For the Raman modes of a layered selenide, start from a level that holds the layers at about the right distance, and do not expect it to get every mode right. SnSe₂ in its 1T-type phase shows why. It has two Raman modes: Eg, in which the selenium atoms move in the layer plane, and A1g, in which they move across it. "Unusual pressure-induced periodic lattice distortion in SnSe2" (2018, arXiv:1807.04993) puts them around 120 and 190 cm⁻¹ at room temperature, in the low-pressure spectrum of a commercial crystal in a diamond anvil cell.

Five levels were run with VASP, each at its own relaxed cell. PBE lacks dispersion and serves as the control. PBE+D3(BJ) adds a pairwise attraction at almost no expected extra cost. LDA binds the layers through its general overbinding. r2SCAN should improve the bonds within a layer but holds only part of the dispersion, while rev-vdW-DF2 brings it in through nonlocal correlation; both are expected to cost more per step.

quantity               level        computed  measured  computed − measured  CPU time in min (processor)
Raman mode Eg (cm⁻¹)   LDA          127.4     ≈120      +7.4                 8.8 (EPYC 9R14)
                       PBE+D3(BJ)   123.4               +3.4                 6.7 (Xeon 6975P)
                       PBE          105.7               −14.3                48 (Xeon 8259CL)
                       r2SCAN       116.6               −3.4                 120 (EPYC 7R13)
                       rev-vdW-DF2  119.7               −0.3                 21 (EPYC 9R45)
Raman mode A1g (cm⁻¹)  LDA          181.3     ≈190      −8.7                 8.8 (EPYC 9R14)
                       PBE+D3(BJ)   181.1               −8.9                 6.7 (Xeon 6975P)
                       PBE          175.9               −14.1                48 (Xeon 8259CL)
                       r2SCAN       187.1               −2.9                 120 (EPYC 7R13)
                       rev-vdW-DF2  175.6               −14.4                21 (EPYC 9R45)

The processors differ, and so does the length of the re-relaxation included in each run, so the times do not rank the levels. None takes more than about two hours of CPU time for this three-atom cell.

Plain PBE is the level to avoid: its c axis is 13 % longer than the 6.136 Å of the reference cell (a median of database entries), it grew further to 6.979 Å before the phonons were taken, and both modes come out about 14 cm⁻¹ low. LDA errs the other way, with a c axis 4.0 % too short and Eg 7.4 cm⁻¹ too high. For Eg, PBE+D3(BJ), r2SCAN and rev-vdW-DF2 all fall within what "around 120" can mean. For A1g every level is low, r2SCAN least. But r2SCAN's c axis is 6.5 % too long, so its two good frequencies belong to a poor structure; its phonons at the measured cell would show how much of the agreement survives. rev-vdW-DF2 has the c axis closest to the reference, yet misses A1g as badly as PBE does. The paper's own optB86b-vdW calculation behaves similarly, following Eg well under pressure and appreciably underestimating A1g. The authors also compared several functionals, LDA and a pairwise D2 correction among them, and rated optB86b-vdW best on the strength of its cell (a = 3.859 Å, c = 6.115 Å), whose c is nearer the reference than that of any level above. Among the five levels run, PBE+D3(BJ) is a practical start: its volume is the closest to the reference, 0.6 % too small, and its Eg is well placed. But the good volume is partly a cancellation, with a 0.8 % too long and c 2.1 % too short, and its A1g is still about 9 cm⁻¹ low.

The rev-vdW-DF2 run shows the procedure.

The input:

    === INCAR.step1 ===
    SYSTEM = SnSe2
    PREC = Accurate
    ENCUT = 600
    EDIFF = 1E-8
    ISMEAR = 0
    SIGMA = 0.03
    LREAL = .FALSE.
    LASPH = .TRUE.
    NELM = 80
    ALGO = Normal
    ISIF = 3
    LWAVE = .FALSE.
    LCHARG = .FALSE.
    GGA = MK
    LUSE_VDW = .TRUE.
    AGGAC = 0.0
    PARAM1 = 0.1234
    PARAM2 = 0.711357
    ZAB_VDW = -1.8867
    KPAR = 2
    IBRION = 2
    NSW = 40
    EDIFFG = -0.002
    === INCAR.step2 ===
    SYSTEM = SnSe2
    PREC = Accurate
    ENCUT = 600
    EDIFF = 1E-8
    ISMEAR = 0
    SIGMA = 0.03
    LREAL = .FALSE.
    LASPH = .TRUE.
    NELM = 80
    ALGO = Normal
    ISIF = 2
    LWAVE = .FALSE.
    LCHARG = .FALSE.
    GGA = MK
    LUSE_VDW = .TRUE.
    AGGAC = 0.0
    PARAM1 = 0.1234
    PARAM2 = 0.711357
    ZAB_VDW = -1.8867
    KPAR = 2
    IBRION = 6
    NFREE = 2
    POTIM = 0.015
    NSW = 1
    === KPOINTS ===
    regular mesh
    0
    G
      9 9 5
      0 0 0
    === POSCAR at the start ===
    SnSe2
    1.0
        3.8659338220      0.0000000000     -0.0000000000
       -1.9329669109      3.3479968991      0.0000000000
        0.0000000000     -0.0000000000      6.0906674219
      Sn              Se
         1     2
    Direct
         1.0000000000000000    0.0000000000000000    0.0000000000000000
         0.3333333332999970    0.6666666667000030    0.2627495221179842
         0.6666666667000030    0.3333333332999970    0.7372504778820157
    === PAW datasets ===
    Sn_d Se (PBE set)
    [the cell comes from an earlier relaxation]

Launched with:

    cp INCAR.step1 INCAR
    mpirun -np 2 vasp_std > vasp.out
    cp CONTCAR POSCAR
    cp INCAR.step2 INCAR
    mpirun -np 2 vasp_std > vasp.out

Output ([...] marks what is left out):

    --- OSZICAR ---
    [last line of the first step]
       1 F= -.62379855E+01 E0= -.62379855E+01  d E =-.623799E+01
    --- OUTCAR ---
     Subroutine INISYM returns: Found 12 space group operations
     Found     50 irreducible k-points:
    [...]
       1 f  =    7.038508 THz    44.224251 2PiTHz  234.779358 cm-1    29.108917 meV
       2 f  =    5.265698 THz    33.085354 2PiTHz  175.644767 cm-1    21.777166 meV
       3 f  =    4.096031 THz    25.736123 2PiTHz  136.628891 cm-1    16.939816 meV
       4 f  =    4.096031 THz    25.736123 2PiTHz  136.628891 cm-1    16.939816 meV
       5 f  =    3.587782 THz    22.542698 2PiTHz  119.675517 cm-1    14.837866 meV
       6 f  =    3.587782 THz    22.542698 2PiTHz  119.675517 cm-1    14.837866 meV
       7 f/i=    0.000104 THz     0.000655 2PiTHz    0.003478 cm-1     0.000431 meV
       8 f/i=    0.002052 THz     0.012893 2PiTHz    0.068444 cm-1     0.008486 meV
       9 f/i=    0.002052 THz     0.012893 2PiTHz    0.068444 cm-1     0.008486 meV

The run used 11 min of wall time (21 min of CPU time) on 2 MPI ranks of AMD EPYC 9R45 96, shared host; peak memory 0.85 GiB.

The lines from GGA = MK to ZAB_VDW define the functional. The first step confirms the relaxed cell; in the second, IBRION = 6 with NFREE = 2 displaces the atoms both ways by 0.015 Å. The degenerate pair 5 and 6 is Eg, and the single mode 2 is A1g. The three acoustic modes stay below 0.1 cm⁻¹, so their imaginary tags are numerical noise. For r2SCAN and rev-vdW-DF2 there is no linear response, hence no dielectric constant, Born charges or longitudinal modes. The Raman modes need none of these, because they carry no dipole here.

The measured side limits the verdict. The pressure of that spectrum is not specified, and the paper finds that both peaks rise on compression overall, so both zero-pressure values may be somewhat lower. The supplement mentions a non-monotonic response of A1g below 10 GPa, but does so to explain why calculation and measurement differ, without saying that the measured peak behaves that way. From memory, ambient values run from about 110 to 120 cm⁻¹ for Eg and 180 to 190 cm⁻¹ for A1g. At the lower ends, PBE would come nearest for Eg, by virtue of a wrong cell, and LDA and PBE+D3(BJ) for A1g; most recalled bulk values of A1g lie near the middle of that range, where r2SCAN stays nearest. Anharmonicity works the other way: as a rough, recalled rule it lowers optical modes by 1 to 3 % at room temperature, so a harmonic result should lie slightly above experiment, which deepens the A1g deficit. Spin-orbit coupling is also absent, but should matter little for these force constants.

What the two modes track from level to level is clearer than which functional wins, though these are correlations and not isolated causes. Across all five levels Eg falls steadily as the van der Waals gap widens, from 2.735 Å in LDA to 3.742 Å in PBE. Adding D3 to PBE raises Eg by about 18 cm⁻¹ but A1g by only about 5. PBE and rev-vdW-DF2 agree on A1g despite very different gaps; what they share is the Sn–Se distance, 2.747 and 2.746 Å. Bond length is not the whole story, since LDA has the shortest bond and r2SCAN the highest A1g.

The paper offers a further ingredient. Its frozen-phonon test shows A1g shifting the states near the Fermi level more than Eg does, and it links the mode's non-monotonic response below 10 GPa to a possible effect of metallisation. A band gap that semilocal functionals make too small could then soften A1g, offsetting the stiffening expected when the layers approach. That remains a conjecture, and the runs point both ways. r2SCAN has the widest gap on the mesh, 1.04 eV against the roughly 1.0 eV that the paper cites, and the highest A1g. But PBE has a wider gap than PBE+D3(BJ), 0.73 against 0.43 eV, without a higher A1g, though its bonds are also longer. Hybrid and semilocal calculations of A1g, both at the measured cell and with the same atomic positions, would remove the difference in bond length and help to show what the gap does.
